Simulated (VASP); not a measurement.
# A VASP study of Ca3FeRhO6 (PBEsol + U): structure first, properties next, part 2 of 9

Wanted: the relaxed cell of Ca3FeRhO6 and its properties. The start is a cell from a database of measured crystal structures.

VASP 6.6.1; PBEsol, DFT+U (Fe d 3 eV, Rh d 3 eV), spin-polarised from a ferromagnetic start; plane waves and PAW (Ca_sv, Fe, Rh_pv, O).

So far: Starting point; Full relaxation (PBEsol + U).

## (2) Full relaxation (PBEsol + U) (continued)

OUTCAR, selected parts (step 2):

```text
ion  position               nearest neighbor table
   1  0.619  0.881  0.250-  11 2.32  15 2.32  17 2.53  21 2.53   9 3.05  10 3.05
   2  0.250  0.619  0.881-  12 2.32  14 2.32  18 2.53  20 2.53  10 3.05   9 3.05
   3  0.881  0.250  0.619-  16 2.32  13 2.32  22 2.53  19 2.53   9 3.05  10 3.05
   4  0.381  0.119  0.750-  17 2.32  21 2.32  11 2.53  15 2.53   9 3.05  10 3.05
   5  0.750  0.381  0.119-  18 2.32  20 2.32  12 2.53  14 2.53  10 3.05   9 3.05
   6  0.119  0.750  0.381-  22 2.32  19 2.32  16 2.53  13 2.53   9 3.05  10 3.05
   7  0.250  0.250  0.250-  13 2.10  14 2.10  12 2.10  16 2.10  15 2.10  11 2.10   9 2.69  10 2.69

  LATTYP: Found a trigonal (rhomboedric) cell.
 ALAT       =     6.4064265363
 COS(alpha) =    -0.0285326672

 Subroutine GETGRP returns: Found 12 space group operations
 (whereof  6 operations were pure point group operations)

The static configuration has the point symmetry S_6 .
 The point group associated with its full space group is D_3d.

 Found     13 irreducible k-points:

   k-points           NKPTS =     13   k-points in BZ     NKDIM =     13   number of bands    NBANDS=    127

   dimension x,y,z NGX =    48 NGY =   48 NGZ =   48
   dimension x,y,z NGXF=    96 NGYF=   96 NGZF=   96

   ENCUT  =  520.0 eV  38.22 Ry    6.18 a.u.  11.91 11.91 11.91*2*pi/ulx,y,z

   NELECT =     178.0000    total number of electrons

 k-points in reciprocal lattice and weights: Automatic mesh
   0.00000000  0.00000000  0.00000000       0.016
   0.25000000  0.00000000  0.00000000       0.094
   0.50000000  0.00000000  0.00000000       0.047
   0.25000000  0.25000000  0.00000000       0.094
   0.50000000  0.25000000  0.00000000       0.188
  -0.25000000  0.25000000  0.00000000       0.094
   0.50000000  0.50000000  0.00000000       0.047
   0.25000000  0.25000000  0.25000000       0.031
   0.50000000  0.25000000  0.25000000       0.094
  -0.25000000  0.25000000  0.25000000       0.094
   0.50000000  0.50000000  0.25000000       0.094
  -0.25000000  0.50000000  0.25000000       0.094
   0.50000000  0.50000000  0.50000000       0.016

atom =   7  type =  2  l = 2

 onsite density matrix

spin component  1

  0.9769 -0.0000  0.0000 -0.0088 -0.0000
 -0.0000  1.0177  0.0000  0.0000 -0.0088
  0.0000  0.0000  0.9788 -0.0000 -0.0000
 -0.0088  0.0000 -0.0000  1.0177  0.0000
 -0.0000 -0.0088 -0.0000  0.0000  0.9769

spin component  2

  0.1345  0.0000 -0.0000 -0.0257  0.0000
  0.0000  0.2717  0.0000 -0.0000 -0.0257
 -0.0000  0.0000  0.1209  0.0000 -0.0000
 -0.0257 -0.0000  0.0000  0.2717 -0.0000
  0.0000 -0.0257 -0.0000 -0.0000  0.1345

 occupancies and eigenvectors

  o =  0.1209  v =  0.0000  0.0000  0.0000  0.0000  0.0000  0.0000 -0.0000 -1.0000  0.0000 -0.0000      0.0000  0.0000  0.0000  0.0000  0.0000  0.0000  0.0000  0.0000  0.0000  0.0000
  o =  0.1298  v =  0.0000  0.0000  0.0000  0.0000  0.0000  0.0000  0.1783 -0.0000  0.0000  0.9840      0.0000  0.0000  0.0000  0.0000  0.0000  0.0000  0.0000  0.0000  0.0000  0.0000
  o =  0.1298  v =  0.0000  0.0000  0.0000  0.0000  0.0000 -0.9840  0.0000 -0.0000 -0.1783  0.0000      0.0000  0.0000  0.0000  0.0000  0.0000  0.0000  0.0000  0.0000  0.0000  0.0000
  o =  0.2763  v =  0.0000  0.0000  0.0000  0.0000  0.0000  0.0000 -0.9840 -0.0000  0.0000  0.1783      0.0000  0.0000  0.0000  0.0000  0.0000  0.0000  0.0000  0.0000  0.0000  0.0000
  o =  0.2763  v =  0.0000  0.0000  0.0000  0.0000  0.0000 -0.1783  0.0000  0.0000  0.9840 -0.0000      0.0000  0.0000  0.0000  0.0000  0.0000  0.0000  0.0000  0.0000  0.0000  0.0000
  o =  0.9751  v =  0.0000 -0.2022 -0.0000  0.0000 -0.9793  0.0000  0.0000  0.0000  0.0000  0.0000      0.0000  0.0000  0.0000  0.0000  0.0000  0.0000  0.0000  0.0000  0.0000  0.0000
  o =  0.9751  v = -0.9793  0.0000  0.0000 -0.2022 -0.0000  0.0000  0.0000  0.0000  0.0000  0.0000      0.0000  0.0000  0.0000  0.0000  0.0000  0.0000  0.0000  0.0000  0.0000  0.0000
  o =  0.9788  v =  0.0000 -0.0000  1.0000  0.0000 -0.0000  0.0000  0.0000  0.0000  0.0000  0.0000      0.0000  0.0000  0.0000  0.0000  0.0000  0.0000  0.0000  0.0000  0.0000  0.0000
  o =  1.0195  v =  0.0000 -0.9793 -0.0000 -0.0000  0.2022  0.0000  0.0000  0.0000  0.0000  0.0000      0.0000  0.0000  0.0000  0.0000  0.0000  0.0000  0.0000  0.0000  0.0000  0.0000
  o =  1.0195  v =  0.2022  0.0000  0.0000 -0.9793 -0.0000  0.0000  0.0000  0.0000  0.0000  0.0000      0.0000  0.0000  0.0000  0.0000  0.0000  0.0000  0.0000  0.0000  0.0000  0.0000

atom =   8  type =  2  l = 2

 onsite density matrix

spin component  1

  0.9769  0.0000  0.0000 -0.0088 -0.0000
  0.0000  1.0177  0.0000 -0.0000 -0.0088
  0.0000  0.0000  0.9788 -0.0000 -0.0000
 -0.0088 -0.0000 -0.0000  1.0177  0.0000
 -0.0000 -0.0088 -0.0000  0.0000  0.9769

spin component  2

  0.1345 -0.0000 -0.0000 -0.0257  0.0000
 -0.0000  0.2717  0.0000  0.0000 -0.0257
 -0.0000  0.0000  0.1209  0.0000 -0.0000
 -0.0257  0.0000  0.0000  0.2717 -0.0000
  0.0000 -0.0257 -0.0000 -0.0000  0.1345

 occupancies and eigenvectors

  o =  0.1209  v =  0.0000  0.0000  0.0000  0.0000  0.0000  0.0000 -0.0000 -1.0000 -0.0000 -0.0000      0.0000  0.0000  0.0000  0.0000  0.0000  0.0000  0.0000  0.0000  0.0000  0.0000
  o =  0.1298  v =  0.0000  0.0000  0.0000  0.0000  0.0000  0.0000  0.1783 -0.0000  0.0000  0.9840      0.0000  0.0000  0.0000  0.0000  0.0000  0.0000  0.0000  0.0000  0.0000  0.0000
  o =  0.1298  v =  0.0000  0.0000  0.0000  0.0000  0.0000 -0.9840  0.0000 -0.0000 -0.1783  0.0000      0.0000  0.0000  0.0000  0.0000  0.0000  0.0000  0.0000  0.0000  0.0000  0.0000
  o =  0.2763  v =  0.0000  0.0000  0.0000  0.0000  0.0000  0.0000  0.9840  0.0000  0.0000 -0.1783      0.0000  0.0000  0.0000  0.0000  0.0000  0.0000  0.0000  0.0000  0.0000  0.0000
  o =  0.2763  v =  0.0000  0.0000  0.0000  0.0000  0.0000  0.1783  0.0000 -0.0000 -0.9840  0.0000      0.0000  0.0000  0.0000  0.0000  0.0000  0.0000  0.0000  0.0000  0.0000  0.0000
  o =  0.9751  v =  0.0000 -0.2022 -0.0000  0.0000 -0.9793  0.0000  0.0000  0.0000  0.0000  0.0000      0.0000  0.0000  0.0000  0.0000  0.0000  0.0000  0.0000  0.0000  0.0000  0.0000
  o =  0.9751  v = -0.9793  0.0000  0.0000 -0.2022 -0.0000  0.0000  0.0000  0.0000  0.0000  0.0000      0.0000  0.0000  0.0000  0.0000  0.0000  0.0000  0.0000  0.0000  0.0000  0.0000
  o =  0.9788  v =  0.0000 -0.0000  1.0000 -0.0000 -0.0000  0.0000  0.0000  0.0000  0.0000  0.0000      0.0000  0.0000  0.0000  0.0000  0.0000  0.0000  0.0000  0.0000  0.0000  0.0000
  o =  1.0195  v =  0.0000  0.9793  0.0000  0.0000 -0.2022  0.0000  0.0000  0.0000  0.0000  0.0000      0.0000  0.0000  0.0000  0.0000  0.0000  0.0000  0.0000  0.0000  0.0000  0.0000
[...]
k-point     1 :       0.0000    0.0000    0.0000
  band No.  band energies     occupation
    ...
     90       3.5251      1.00000
     91       3.5338      1.00000
     92       4.3926      1.00000
     93       4.5736      1.00000
     94       4.5736      1.00000
     95       7.7113      0.00000
     96       7.7113      0.00000
     97       7.8123      0.00000
     98       7.8123      0.00000
     99       8.2586      0.00000
    ...

 k-point     2 :       0.2500    0.0000    0.0000
  band No.  band energies     occupation
    ...
     90       3.8935      1.00000
     91       3.9980      1.00000
     92       4.2954      1.00000
     93       4.5098      1.00000
     94       4.5138      1.00000
     95       7.7328      0.00000
     96       7.7419      0.00000
     97       7.8228      0.00000
     98       7.8529      0.00000
     99       8.7190      0.00000
    ...

 k-point     3 :       0.5000    0.0000    0.0000
  band No.  band energies     occupation
    ...
     90       3.9698      1.00000
     91       4.2705      1.00000
     92       4.2705      1.00000
     93       4.3914      1.00000
     94       4.3914      1.00000
     95       7.7511      0.00000
     96       7.7511      0.00000
     97       7.8722      0.00000
     98       7.8722      0.00000
     99       9.4240      0.00000
    ...

 k-point     4 :       0.2500    0.2500    0.0000
  band No.  band energies     occupation
    ...
     90       4.0805      1.00000
     91       4.2191      1.00000
     92       4.3005      1.00000
     93       4.3277      1.00000
     94       4.4090      1.00000
     95       7.7690      0.00000
     96       7.7847      0.00000
     97       7.8518      0.00000
     98       7.9050      0.00000
     99       9.1301      0.00000
    ...

 k-point     5 :       0.5000    0.2500    0.0000
  band No.  band energies     occupation
    ...
     90       3.9414      1.00000
     91       4.1059      1.00000
     92       4.2208      1.00000
     93       4.3884      1.00000
     94       4.5916      1.00000
     95       7.7550      0.00000
     96       7.7782      0.00000
     97       7.9557      0.00000
     98       7.9836      0.00000
     99       9.2535      0.00000
    ...

 k-point     6 :      -0.2500    0.2500    0.0000
  band No.  band energies     occupation
    ...
     90       3.7245      1.00000
     91       3.9799      1.00000
     92       4.2623      1.00000
     93       4.4644      1.00000
     94       4.6400      1.00000
     95       7.7301      0.00000
     96       7.7433      0.00000
     97       7.9073      0.00000
     98       7.9469      0.00000
     99       8.9368      0.00000
    ...

  Total       -0.0339712     -0.0339712     -0.1071741      0.0000000     -0.0000000      0.0000000
  in kB       -0.2123600     -0.2123600     -0.6699639      0.0000000     -0.0000000      0.0000000
  external PRESSURE =      -0.3648947 kB  Pullay stress =       0.0000000 kB

  energy-cutoff  :      520.00
  volume of cell :      256.30
      direct lattice vectors                 reciprocal lattice vectors
     4.553043748  2.628701034  3.569067034     0.109816647  0.063402671  0.093395089
    -4.553043748  2.628701034  3.569067034    -0.109816647  0.063402671  0.093395089
    -0.000000000 -5.257402068  3.569067034     0.000000000 -0.126805342  0.093395089

 POSITION                                       TOTAL-FORCE (eV/Angst)
 -----------------------------------------------------------------------------------
     -1.19541      2.62870      6.24587        -0.003065      0.000000      0.000000
     -1.67882     -2.34960      6.24587         0.001533     -0.002655      0.000000
      2.87423     -0.27910      6.24587         0.001533      0.002655      0.000000
      1.19541     -2.62870      4.46133         0.003065      0.000000      0.000000
      1.67882      2.34960      4.46133        -0.001533      0.002655      0.000000
     -2.87423      0.27910      4.46133        -0.001533     -0.002655      0.000000
     -0.00000      0.00000      2.67680        -0.000000      0.000000      0.000000
     -0.00000      0.00000      8.03040        -0.000000      0.000000      0.000000
      4.55304      2.62870      3.56907        -0.000000      0.000000      0.000000
     -0.00000      0.00000      5.35360        -0.000000      0.000000      0.000000
     -3.01921      2.79363      4.85764         0.002931     -0.005637     -0.001104
     -0.90975     -4.01153      4.85764         0.003417      0.005357     -0.001104
      3.92896      1.21790      4.85764        -0.006348      0.000280     -0.001104
     -0.62408      1.41080      4.06503        -0.006348     -0.000280      0.001104
      1.53383     -0.16493      4.06503         0.002931      0.005637      0.001104
     -0.90975     -1.24587      4.06503         0.003417     -0.005357      0.001104
      3.01921     -2.79363      5.84956        -0.002931      0.005637      0.001104
      0.90975      4.01153      5.84956        -0.003417     -0.005357      0.001104
     -3.92896     -1.21790      5.84956         0.006348     -0.000280      0.001104
      0.62408     -1.41080      6.64218         0.006348      0.000280     -0.001104
     -1.53383      0.16493      6.64218        -0.002931     -0.005637     -0.001104
      0.90975      1.24587      6.64218        -0.003417      0.005357     -0.001104
 -----------------------------------------------------------------------------------
    total drift:                                0.000000      0.000000     -0.000000

  FREE ENERGIE OF THE ION-ELECTRON SYSTEM (eV)
  ---------------------------------------------------
  free  energy   TOTEN  =      -149.6911233366 eV

  energy  without entropy=     -149.6911233366  energy(sigma->0) =     -149.69112334

 reached required accuracy - stopping structural energy minimisation

 total charge
# of ion       s       p       d       tot
------------------------------------------
    1        2.030   5.866   0.284   8.181
    2        2.030   5.866   0.284   8.181
    3        2.030   5.866   0.284   8.181
    4        2.030   5.866   0.284   8.181
    5        2.030   5.866   0.284   8.181
    6        2.030   5.866   0.284   8.181
    7        0.367   0.505   5.876   6.748
    8        0.367   0.505   5.876   6.748
    9        0.377   6.406   7.176  13.959
   10        0.377   6.406   7.176  13.959
   11        1.553   3.435   0.000   4.988
   12        1.553   3.435   0.000   4.988
   13        1.553   3.435   0.000   4.988
   14        1.553   3.435   0.000   4.988
   15        1.553   3.435   0.000   4.988
   16        1.553   3.435   0.000   4.988
   17        1.553   3.435   0.000   4.988
   18        1.553   3.435   0.000   4.988
   19        1.553   3.435   0.000   4.988
   20        1.553   3.435   0.000   4.988
   21        1.553   3.435   0.000   4.988
   22        1.553   3.435   0.000   4.988
--------------------------------------------------
tot         32.302  90.241  27.811 150.354

 magnetization (x)
# of ion       s       p       d       tot
------------------------------------------
    1        0.001   0.001   0.003   0.006
    2        0.001   0.001   0.003   0.006
    3        0.001   0.001   0.003   0.006
    4        0.001   0.001   0.003   0.006
    5        0.001   0.001   0.003   0.006
    6        0.001   0.001   0.003   0.006
    7        0.015   0.025   4.032   4.072
    8        0.015   0.025   4.032   4.072
    9       -0.001  -0.002   0.083   0.079
   10       -0.001  -0.002   0.083   0.079
   11        0.005   0.105   0.000   0.111
   12        0.005   0.105   0.000   0.111
   13        0.005   0.105   0.000   0.111
   14        0.005   0.105   0.000   0.111
   15        0.005   0.105   0.000   0.111
   16        0.005   0.105   0.000   0.111
   17        0.005   0.105   0.000   0.111
   18        0.005   0.105   0.000   0.111
   19        0.005   0.105   0.000   0.111
   20        0.005   0.105   0.000   0.111
   21        0.005   0.105   0.000   0.111
   22        0.005   0.105   0.000   0.111
--------------------------------------------------
tot          0.094   1.319   8.249   9.662

[... 6 further parts left out ...]
[key lines of the parts left out:]
E-fermi :   5.0010
```

CONTCAR:

```
Ca3FeRhO6
   1.00000000000000
     4.5530437483848090    2.6287010337514274    3.5690670340772308
    -4.5530437483848090    2.6287010337514274    3.5690670340772308
    -0.0000000000000000   -5.2574020675028548    3.5690670340772308
  Ca              Fe              Rh              O
     6     2     2    12
Direct
     0.6187243910467403    0.8812756089532597    0.2500000000000000
     0.2500000000000000    0.6187243910467403    0.8812756089532597
     0.8812756089532597    0.2500000000000000    0.6187243910467403
     0.3812756089532597    0.1187243910467403    0.7500000000000000
     0.7500000000000000    0.3812756089532597    0.1187243910467403
     0.1187243910467403    0.7500000000000000    0.3812756089532597
     0.2500000000000000    0.2500000000000000    0.2500000000000000
     0.7500000000000000    0.7500000000000000    0.7500000000000000
     1.0000000000000000    0.0000000000000000    0.0000000000000000
     0.5000000000000000    0.5000000000000000    0.5000000000000000
     0.2992439191034334    0.9623634047603868    0.0994323075810958
     0.0994323075810958    0.2992439191034334    0.9623634047603870
     0.9623634047603870    0.0994323075810958    0.2992439191034334
     0.4005676924189042    0.5376365952396130    0.2007560808965666
     0.5376365952396132    0.2007560808965666    0.4005676924189042
     0.2007560808965666    0.4005676924189042    0.5376365952396130
     0.7007560808965666    0.0376365952396130    0.9005676924189042
     0.9005676924189042    0.7007560808965666    0.0376365952396129
     0.0376365952396130    0.9005676924189042    0.7007560808965666
     0.5994323075810958    0.4623634047603871    0.7992439191034334
     0.4623634047603871    0.7992439191034334    0.5994323075810958
     0.7992439191034334    0.5994323075810958    0.4623634047603871
```

The magnetic state follows from one typed start and may not be the lowest. The gap is read on the k-mesh alone, so it is an upper bound where the band edges lie off the mesh. The PAW data sets were made with PBE, which is usual practice but a small mismatch for other functionals. The run keeps the 12 symmetry operations of its start, so it cannot find a distortion of lower symmetry.

Relaxation path:

| step | energy less that of the first step (eV) | largest force (eV/Å) | pressure (GPa) | volume (Å³) |
| --- | --- | --- | --- | --- |
| 1 | 0.0000 | 0.1412 | -3.64 | 262.61 |
| 2 | -0.0254 | 0.3148 | 3.03 | 252.43 |
| 3 | -0.0698 | 0.1487 | -0.05 | 256.88 |
| 4 | -0.0767 | 0.0221 | -0.02 | 256.32 |
| 5 | -0.0767 | 0.0230 | -0.02 | 256.26 |
| 6 | -0.0772 | 0.0168 | 0.03 | 256.18 |
| 7 | -0.0775 | 0.0138 | 0.10 | 256.08 |
| 8 | -0.0777 | 0.0119 | -0.09 | 256.35 |
| 9 | -0.0777 | 0.0118 | -0.08 | 256.33 |
| 10 | -0.0778 | 0.0064 | -0.04 | 256.30 |

| conventional cell, symmetrised | before | after | change |
| --- | --- | --- | --- |
| a (Å) | 9.188 | 9.106 | -0.9 % |
| b (Å) | 9.188 | 9.106 | -0.9 % |
| c (Å) | 10.775 | 10.707 | -0.6 % |
| volume (Å³/atom) | 11.94 | 11.65 | -2.4 % |

The atoms that moved most (Å, as changes of fractional coordinates times the final cell):

| atom | dx | dy | dz | length |
| --- | --- | --- | --- | --- |
| O15 | 0.001 | 0.005 | -0.009 | 0.011 |
| O11 | 0.001 | -0.005 | 0.009 | 0.011 |
| O17 | -0.001 | 0.005 | -0.009 | 0.011 |
| O21 | -0.001 | -0.005 | 0.009 | 0.011 |
| O14 | -0.005 | -0.002 | -0.009 | 0.011 |
| O13 | -0.005 | 0.002 | 0.009 | 0.011 |
| O19 | 0.005 | -0.002 | -0.009 | 0.011 |
| O20 | 0.005 | 0.002 | 0.009 | 0.011 |

The relaxed structure:

```xyz
22
Lattice="4.5530 2.6287 3.5691 -4.5530 2.6287 3.5691 0.0000 -5.2574 3.5691" Properties=species:S:1:pos:R:3 pbc="T T T"
Ca   -1.1954    2.6287    6.2459
Ca   -1.6788   -2.3496    6.2459
Ca    2.8742   -0.2791    6.2459
Ca    1.1954   -2.6287    4.4613
Ca    1.6788    2.3496    4.4613
Ca   -2.8742    0.2791    4.4613
Fe    0.0000    0.0000    2.6768
Fe    0.0000    0.0000    8.0304
Rh    0.0000    0.0000    0.0000
Rh    0.0000    0.0000    5.3536
O    -3.0192    2.7936    4.8576
O    -0.9098   -4.0115    4.8576
O     3.9290    1.2179    4.8576
O    -0.6241    1.4108    4.0650
O     1.5338   -0.1649    4.0650
O    -0.9098   -1.2459    4.0650
O     3.0192   -2.7936    5.8496
O     0.9098    4.0115    5.8496
O    -3.9290   -1.2179    5.8496
O     0.6241   -1.4108    6.6422
O    -1.5338    0.1649    6.6422
O     0.9098    1.2459    6.6422
```

Numbers from this step:

```
electrons                                         : 178
bands                                             : 127
irreducible k-points                              : 13
symmetry operations                               : 12
free energy (TOTEN)                               : -149.6911 eV
Fermi energy                                      : 5.001 eV
pressure                                          : -0.03649 GPa
moment of the cell, from the last line of the log : 10 μB
metallic                                          : no
valence top at k                                  : 0.5, 0.5, 0
conduction bottom at k                            : 0, 0, 0
least direct gap at k                             : 0, 0, 0
SCF cycles over all ionic steps                   : 136
gap on the k-mesh                                 : 1.327 eV
least direct gap on the k-mesh                    : 1.329 eV
```

Spin moment in the PAW sphere by atom:

| atom | spin moment in the PAW sphere (μB) |
| --- | --- |
| Ca1 | 0.01 |
| Ca2 | 0.01 |
| Ca3 | 0.01 |
| Ca4 | 0.01 |
| Ca5 | 0.01 |
| Ca6 | 0.01 |
| Fe7 | 4.07 |
| Fe8 | 4.07 |
| Rh9 | 0.08 |
| Rh10 | 0.08 |
| O11 | 0.11 |
| O12 | 0.11 |
| O13 | 0.11 |
| O14 | 0.11 |
| O15 | 0.11 |
| O16 | 0.11 |
| O17 | 0.11 |
| O18 | 0.11 |
| O19 | 0.11 |
| O20 | 0.11 |
| O21 | 0.11 |
| O22 | 0.11 |

It ends with a largest force of 0.006 eV/Å and a pressure of -0.04 GPa. The volume lies -2.4 % from that of the database's start, which holds the thermal and zero-point expansion of its experiment.

Wall times in the study that this comes from, which may hold more runs than are used here (VASP, PBEsol+U, spin-polarised, Ca3FeRhO6, 22 atoms, cutoff 520 eV), all on 8 MPI ranks of Intel Xeon 6975P-C (Granite Rapids), shared host:

| run | k-mesh | runs | wall time |
| --- | --- | --- | --- |
| cell relaxation | 4×4×4 | 2 | 6.1 to 24 min each |
| SCF | 4×4×4 | 1 | 5.9 min |
| SCF and bands | 4×4×4 | 1 | 22 min |
| SCF and DOS | 5×5×5 | 1 | 8.6 min |
| SCF and optical response | 5×5×5 | 1 | 9.3 min |
| SCF and field gradients | 4×4×4 | 1 | 8.3 min |

(Continued in part 3 of 9.)

[Lines on the potential files, build, host, timing and source positions are cut from VASP's logs without a mark.]

[Logs are printed without paths, hosts, clocks, repeated set-up lines and the standing remarks that a program may print on its own settings, such as how far it seeks lower states.]

[Hosts, paths, dates, database ids (printed as entryN), source tags and the programs' standing remarks are cut or masked in the printed files.]

[A measured line is paired with the nearest computed mode of its activity, which favours agreement.]

[In band tables of VASP the shares of atoms and orbitals are scaled to a sum of 1 inside the atoms' spheres.]
